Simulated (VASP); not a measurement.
# AlInCl4 (F-43m) in VASP: relaxation of cell and atoms with PBE

Aim: the relaxation of cell and atoms of AlInCl4 with PBE.

Everything below comes from runs of VASP 6.6.1. Logs are shortened: lines on timing, memory, paths and dates and some standing lists are left out, and cuts for length are marked.

**1. The cell of the first run**

The structure is cubic, space group F-43m (No. 216). Conventional cell: a = 8.623 Å, b = 8.623 Å, c = 8.623 Å, α = 90.00°, β = 90.00°, γ = 90.00°. Within 4.7 Å of Al (site symmetry -43m) lie 12 Cl at 3.57 Å and 4 In at 3.73 Å. In (site symmetry -43m) has 12 Cl at 3.58 Å and 4 Al at 3.73 Å within 4.7 Å. Cl (site symmetry 3m) has 6 Cl at 3.05 Å and 3 Al at 3.57 Å and 3 In at 3.58 Å within 4.0 Å.

The cell was generated, and may not be a known phase.

**2. Relaxation of cell and atoms, PBE**

The input, INCAR:

```
PREC     = Accurate       # precision mode
ENCUT    = 600            # plane-wave cutoff, eV
EDIFF    = 1E-7           # SCF threshold, eV
ISMEAR   = 0              # smearing method
SIGMA    = 0.1            # smearing width, eV
LREAL    = F              # projectors in reciprocal space
LASPH    = T              # aspherical terms in the spheres
NELM     = 100            # most SCF steps
ALGO     = Normal         # electronic algorithm
ISIF     = 3              # what is computed and relaxed
LWAVE    = F              # write WAVECAR
LCHARG   = F              # write CHGCAR
GGA      = PE             # functional
IBRION   = 2              # ionic algorithm
NSW      = 100            # ionic steps
EDIFFG   = -0.01          # ionic threshold
```

The input, KPOINTS:

```
regular mesh
0
Gamma
  8 8 8
```

The input, POSCAR:

```
AlInCl4
1.0
    0.0000000000      4.3117352141      4.3117352141
    4.3117352141      0.0000000000      4.3117352141
    4.3117352141      4.3117352141      0.0000000000
Al In Cl
1 1 4
Direct
    0.0000000000      0.0000000000      0.0000000000
    0.2500000000      0.2500000000      0.2500000000
    0.1246811706      0.6251062765      0.6251062765
    0.6251062765      0.1246811706      0.6251062765
    0.6251062765      0.6251062765      0.1246811706
    0.6251062765      0.6251062765      0.6251062765
```

Potentials or basis: VASP PAW PBE potentials, release 64 (Al, In_d, Cl).

Started as:

```bash
$ cat potpaw_PBE.64/Al/POTCAR potpaw_PBE.64/In_d/POTCAR potpaw_PBE.64/Cl/POTCAR > POTCAR
$ mpirun -np 1 vasp_std > vasp.out
```

OUTCAR:

```text
PREC = Accurate
   ENCUT = 600
   EDIFF = 1E-7
   ISMEAR = 0
   LREAL = F
   LASPH = T
   NELM = 100
   ISIF = 3
   GGA = PE
   IBRION = 2
   NSW = 100
   EDIFFG = -0.01

 ion  position               nearest neighbor table
   1  0.000  0.000  0.000-
   2  0.250  0.250  0.250-
   3  0.125  0.625  0.625-
   4  0.625  0.125  0.625-
   5  0.625  0.625  0.125-
   6  0.625  0.625  0.625-

  LATTYP: Found a face centered cubic cell.
 ALAT       =     8.6234704282

  Lattice vectors:

 A1 = (   0.0000000000,   4.3117352141,   4.3117352141)
 A2 = (   4.3117352141,   0.0000000000,   4.3117352141)
 A3 = (   4.3117352141,   4.3117352141,   0.0000000000)

Analysis of symmetry for initial positions (statically):
=====================================================================
 Subroutine PRICEL returns:
 Original cell was already a primitive cell.

 Routine SETGRP: Setting up the symmetry group for a
 face centered cubic supercell.

 Subroutine GETGRP returns: Found 24 space group operations
 (whereof 24 operations were pure point group operations)
 out of a pool of 48 trial point group operations.

The static configuration has the point symmetry T_d .

Analysis of symmetry for dynamics (positions and initial velocities):
=====================================================================
 Subroutine PRICEL returns:
 Original cell was already a primitive cell.

 Routine SETGRP: Setting up the symmetry group for a
 face centered cubic supercell.

 Subroutine GETGRP returns: Found 24 space group operations
 (whereof 24 operations were pure point group operations)
 out of a pool of 48 trial point group operations.

The dynamic configuration has the point symmetry T_d .

 Subroutine INISYM returns: Found 24 space group operations
 (whereof 24 operations are pure point group operations),
 and found     1 'primitive' translations

----------------------------------------------------------------------------------------

                                     Primitive cell

  volume of cell :     160.3195

  direct lattice vectors                    reciprocal lattice vectors
     0.000000000  4.311735214  4.311735214    -0.115962594  0.115962594  0.115962594
     4.311735214  0.000000000  4.311735214     0.115962594 -0.115962594  0.115962594
     4.311735214  4.311735214  0.000000000     0.115962594  0.115962594 -0.115962594

  length of vectors
     6.097714417  6.097714417  6.097714417     0.200853105  0.200853105  0.200853105

  position of ions in fractional coordinates (direct lattice)
     0.000000000  0.000000000  0.000000000
     0.250000000  0.250000000  0.250000000
     0.124681171  0.625106276  0.625106276
     0.625106276  0.124681171  0.625106276
     0.625106276  0.625106276  0.124681171
     0.625106276  0.625106276  0.625106276

  ion indices of the primitive-cell ions
   primitive index   ion index
                 1           1
                 2           2
                 3           3
                 4           4
                 5           5
                 6           6

----------------------------------------------------------------------------------------

 KPOINTS: regular mesh

Automatic generation of k-mesh.
 Grid dimensions read from file:
 generate k-points for:    8    8    8

 Generating k-lattice:

  Cartesian coordinates                     Fractional coordinates (reciprocal lattice)
    -0.014495324  0.014495324  0.014495324     0.125000000  0.000000000  0.000000000
     0.014495324 -0.014495324  0.014495324     0.000000000  0.125000000  0.000000000
     0.014495324  0.014495324 -0.014495324     0.000000000  0.000000000  0.125000000

  Length of vectors
     0.025106638  0.025106638  0.025106638

  Shift w.r.t. Gamma in fractional coordinates (k-lattice)
     0.000000000  0.000000000  0.000000000

 Subroutine IBZKPT returns following result:
 ===========================================

 Found     29 irreducible k-points:

 Following reciprocal coordinates:
            Coordinates               Weight
  0.000000  0.000000  0.000000      1.000000
  0.125000  0.000000  0.000000      8.000000
  0.250000  0.000000  0.000000      8.000000
  0.375000  0.000000  0.000000      8.000000
  0.500000  0.000000  0.000000      4.000000
  0.125000  0.125000  0.000000      6.000000
[... 16 lines left out ...]
  0.500000  0.250000  0.125000     48.000000
 -0.375000  0.250000  0.125000     24.000000
 [... further k-points ...]
   k-points           NKPTS =     29   k-points in BZ     NKDIM =     29   number of bands    NBANDS=     26
   number of dos      NEDOS =    301   number of ions     NIONS =      6
   total plane-waves  NPLWV = 125000
   dimension x,y,z NGX =    50 NGY =   50 NGZ =   50
   dimension x,y,z NGXF=   100 NGYF=  100 NGZF=  100
   ions per type =               1   1   4
   NGX,Y,Z   is equivalent  to a cutoff of  13.63, 13.63, 13.63 a.u.
   NGXF,Y,Z  is equivalent  to a cutoff of  27.26, 27.26, 27.26 a.u.
 SYSTEM =  unknown system
   PREC   = accura    normal or accurate (medium, high low for compatibility)
   ISTART =      0    job   : 0-new  1-cont  2-samecut
   ICHARG =      2    charge: 1-file 2-atom 10-const
   ISPIN  =      1    spin polarized calculation?
   LNONCOLLINEAR =      F non collinear calculations
   LSORBIT =      F    spin-orbit coupling
   LASPH  =      T    aspherical Exc in radial PAW
   ENCUT  =  600.0 eV  44.10 Ry    6.64 a.u.  12.18 12.18 12.18*2*pi/ulx,y,z
   NELM   =    100;   NELMIN=  2; NELMDL= -5     # of ELM steps
   EDIFF  = 0.1E-06   stopping-criterion for ELM
   LREAL  =      F    real-space projection
   EDIFFG = -.1E-01   stopping-criterion for IOM
   NSW    =    100    number of steps for IOM
   IBRION =      2    ionic relax: 0-MD 1-quasi-New 2-CG
   NFREE  =      1    steps in history (QN), initial steepest desc. (CG)
   ISIF   =      3    stress and relaxation
   ISYM   =      2    0-nonsym 1-usesym 2-fastsym
   POTIM  = 0.5000    time-step for ionic-motion
   TEBEG  =    0.0;   TEEND  =   0.0 temperature during run
   PSTRESS=    0.0 pullay stress
   NELECT =      44.0000    total number of electrons
   NUPDOWN=      -1.0000    fix difference up-down
   EMIN   =  10.00;   EMAX   =-10.00  energy-range for DOS
   EFERMI =   0.00;   METHOD = LEGACY
   ISMEAR =     0;   SIGMA  =   0.10  broadening in eV -4-tet -1-fermi 0-gaus
   EFERMI_NEDOS =   21; number of points for ismear=-14 and -15
   IALGO  =     38    algorithm
   IMIX   =      4    mixing-type and parameters
     AMIX     =   0.40;   BMIX     =  1.00
     AMIX_MAG =   1.60;   BMIX_MAG =  1.00
  volume/ion in A,a.u.               =      26.72       180.31
  Fermi-wavevector in a.u.,A,eV,Ry     =   1.063891  2.010462 15.399934  1.131863
  Thomas-Fermi vector in A             =   2.199391
   LORBIT       =      0    0 simple, 1 ext, 2 COOP (PROOUT), +10 PAW based schemes
   GGA     = PE    functional components
   LHFCALC =     F    Hartree Fock is set to
   AEXX    =    0.0000 exact exchange contribution
   IVDW    =     0    specifies the selected vdW correction
   LEPSILON=     F    determine dielectric tensor
   LRPA    =     F    only Hartree local field effects (RPA)
 conjugate gradient relaxation of ions
 non-spin polarized calculation
 Gauss-broadening in eV      SIGMA  =   0.10
  energy-cutoff  :      600.00
  volume of cell :      160.32
 maximum number of plane-waves:      5372
 NGX is ok and might be reduce to    50
   NGX = 25   NGY = 25   NGZ = 25

 number of electron      43.9999997 magnetization

 Free energy of the ion-electron system (eV)
  ---------------------------------------------------
  ext. energy  EPLUGINS =         0.00000000
  ---------------------------------------------------
  free energy    TOTEN  =       -12.83901592 eV

  energy without entropy =      -12.78375144  energy(sigma->0) =      -12.81138368

 E-fermi :   2.1904     XC(G=0):  -8.7008

 val. band max:        2.1772395267   @ k =   0.5000   0.1250   0.0000
 cond. band min:       2.1982067921   @ k =   0.1250   0.0000   0.0000
 fundamental gap:      0.0209672654
 Fermi energy:         2.1904291964

 k-point     1 :       0.0000    0.0000    0.0000
  band No.  band energies     occupation
      1     -12.6209      2.00000
      2     -11.6158      2.00000
      3     -11.6158      2.00000
      4     -11.6158      2.00000
      5     -11.5943      2.00000
      6     -11.5943      2.00000
[... 18 lines left out ...]
     25       3.8164      0.00000
     26       3.8164      0.00000

 k-point     2 :       0.1250    0.0000    0.0000
  band No.  band energies     occupation
      1     -12.5876      2.00000
      2     -11.6173      2.00000
      3     -11.6160      2.00000
      4     -11.6160      2.00000
      5     -11.5953      2.00000
      6     -11.5953      2.00000
[... 18 lines left out ...]
     25       3.9500      0.00000
     26       4.1756      0.00000

 k-point     3 :       0.2500    0.0000    0.0000
  band No.  band energies     occupation
      1     -12.4956      2.00000
      2     -11.6242      2.00000
      3     -11.6169      2.00000
      4     -11.6169      2.00000
      5     -11.5974      2.00000
      6     -11.5974      2.00000
[... 18 lines left out ...]
     25       4.2870      0.00000
     26       4.8177      0.00000

 k-point     4 :       0.3750    0.0000    0.0000
  band No.  band energies     occupation
      1     -12.3764      2.00000
      2     -11.6528      2.00000
      3     -11.6183      2.00000
      4     -11.6183      2.00000
      5     -11.5990      2.00000
      6     -11.5990      2.00000
[... 18 lines left out ...]
     25       4.6594      0.00000
     26       4.7293      0.00000

 k-point     5 :       0.5000    0.0000    0.0000
  band No.  band energies     occupation
      1     -12.3113      2.00000
      2     -11.6937      2.00000
      3     -11.6190      2.00000
      4     -11.6190      2.00000
      5     -11.5995      2.00000
      6     -11.5995      2.00000
[... 18 lines left out ...]
     25       4.8304      0.00000
     26       4.8304      0.00000

 k-point     6 :       0.1250    0.1250    0.0000
  band No.  band energies     occupation
      1     -12.5761      2.00000
      2     -11.6231      2.00000
      3     -11.6141      2.00000
      4     -11.6141      2.00000
      5     -11.5964      2.00000
      6     -11.5942      2.00000
[... 427 lines left out ...]
 k-point    21 :       0.5000    0.5000    0.0000
  band No.  band energies     occupation
      1     -12.0252      2.00000
      2     -12.0039      2.00000
      3     -11.6023      2.00000
      4     -11.6023      2.00000
      5     -11.5936      2.00000
      6     -11.5808      2.00000
[... 18 lines left out ...]
     25       4.8034      0.00000
     26       5.5573      0.00000

 k-point    22 :       0.3750    0.2500    0.1250
  band No.  band energies     occupation
      1     -12.4135      2.00000
      2     -11.6657      2.00000
      3     -11.6134      2.00000
      4     -11.6089      2.00000
      5     -11.5979      2.00000
      6     -11.5947      2.00000
[... 18 lines left out ...]
     25       4.4833      0.00000
     26       5.4741      0.00000

 k-point    23 :       0.5000    0.2500    0.1250
  band No.  band energies     occupation
      1     -12.2943      2.00000
      2     -11.7354      2.00000
      3     -11.6137      2.00000
      4     -11.6059      2.00000
      5     -11.5994      2.00000
      6     -11.5929      2.00000
[... 18 lines left out ...]
     25       4.7357      0.00000
     26       5.6022      0.00000

 k-point    24 :      -0.3750    0.2500    0.1250
  band No.  band energies     occupation
      1     -12.2247      2.00000
      2     -11.7938      2.00000
      3     -11.6138      2.00000
      4     -11.6043      2.00000
      5     -11.6001      2.00000
      6     -11.5908      2.00000
[... 18 lines left out ...]
     25       4.8350      0.00000
     26       5.5921      0.00000

 [... further k-points ...]

------------------------ aborting loop because EDIFF is reached ----------------------------------------

  FORCE on cell =-STRESS in cart. coord.  units (eV):
  Direction    XX          YY          ZZ          XY          YZ          ZX
  --------------------------------------------------------------------------------------
  -------------------------------------------------------------------------------------
  Total       -0.0252637     -0.0252637     -0.0252637     -0.0000000     -0.0000000      0.0000000
  in kB       -0.2524769     -0.2524769     -0.2524769     -0.0000000     -0.0000000      0.0000000
  external PRESSURE =      -0.2524769 kB  Pullay stress =       0.0000000 kB

 VOLUME and BASIS-vectors are now :
 -----------------------------------------------------------------------------
  energy-cutoff  :      600.00
  volume of cell :      160.32
      direct lattice vectors                 reciprocal lattice vectors
     0.000000000  4.311735214  4.311735214    -0.115962594  0.115962594  0.115962594
     4.311735214  0.000000000  4.311735214     0.115962594 -0.115962594  0.115962594
     4.311735214  4.311735214  0.000000000     0.115962594  0.115962594 -0.115962594

 POSITION                                       TOTAL-FORCE (eV/Angst)
 -----------------------------------------------------------------------------------
      0.00000      0.00000      0.00000         0.000000      0.000000      0.000000
      2.15587      2.15587      2.15587         0.000000      0.000000      0.000000
      5.39059      3.23288      3.23288         0.004472     -0.004472     -0.004472
      3.23288      5.39059      3.23288        -0.004472      0.004472     -0.004472
      3.23288      3.23288      5.39059        -0.004472     -0.004472      0.004472
      5.39059      5.39059      5.39059         0.004472      0.004472      0.004472
 -----------------------------------------------------------------------------------
    total drift:                               -0.000001     -0.000001     -0.000001

  FREE ENERGIE OF THE ION-ELECTRON SYSTEM (eV)
  ---------------------------------------------------
  free  energy   TOTEN  =       -12.8390159245 eV

  energy  without entropy=      -12.7837514417  energy(sigma->0) =      -12.81138368

 reached required accuracy - stopping structural energy minimisation
```

Run time: 99 s. Hardware: 1 thread of Intel Xeon 6975P-C (Granite Rapids), shared host; peak memory 0.42 GiB.

What came out:

| Quantity | Value |
| --- | --- |
| Free energy | -12.8390 eV |
| Pressure after relaxing | 0.0 GPa |
| Largest force after relaxing | 0.008 eV/Å |
| Band gap on the k mesh | zero (bands 22 and 23 overlap by 0.45 eV) |

Forces in eV/Å, atoms in the order of the input:
```
Al   0.000  0.000  0.000
In   0.000  0.000  0.000
Cl   0.004 -0.004 -0.004
Cl  -0.004  0.004 -0.004
Cl  -0.004 -0.004  0.004
Cl   0.004  0.004  0.004
```

Final structure:
```
Al In Cl
1.0
     0.00000    4.31174    4.31174
     4.31174    0.00000    4.31174
     4.31174    4.31174    0.00000
Al In Cl
1 1 4
Cartesian
  0.0000 0.0000 0.0000
  2.1559 2.1559 2.1559
  5.3906 3.2329 3.2329
  3.2329 5.3906 3.2329
  3.2329 3.2329 5.3906
  5.3906 5.3906 5.3906
```

Caveat: the relaxation stopped at its first step, so nothing moved; spin-orbit coupling is left out, which moves the levels of the heavy elements.

The gap in the log of VASP goes by the Fermi energy; the results here count the filled bands.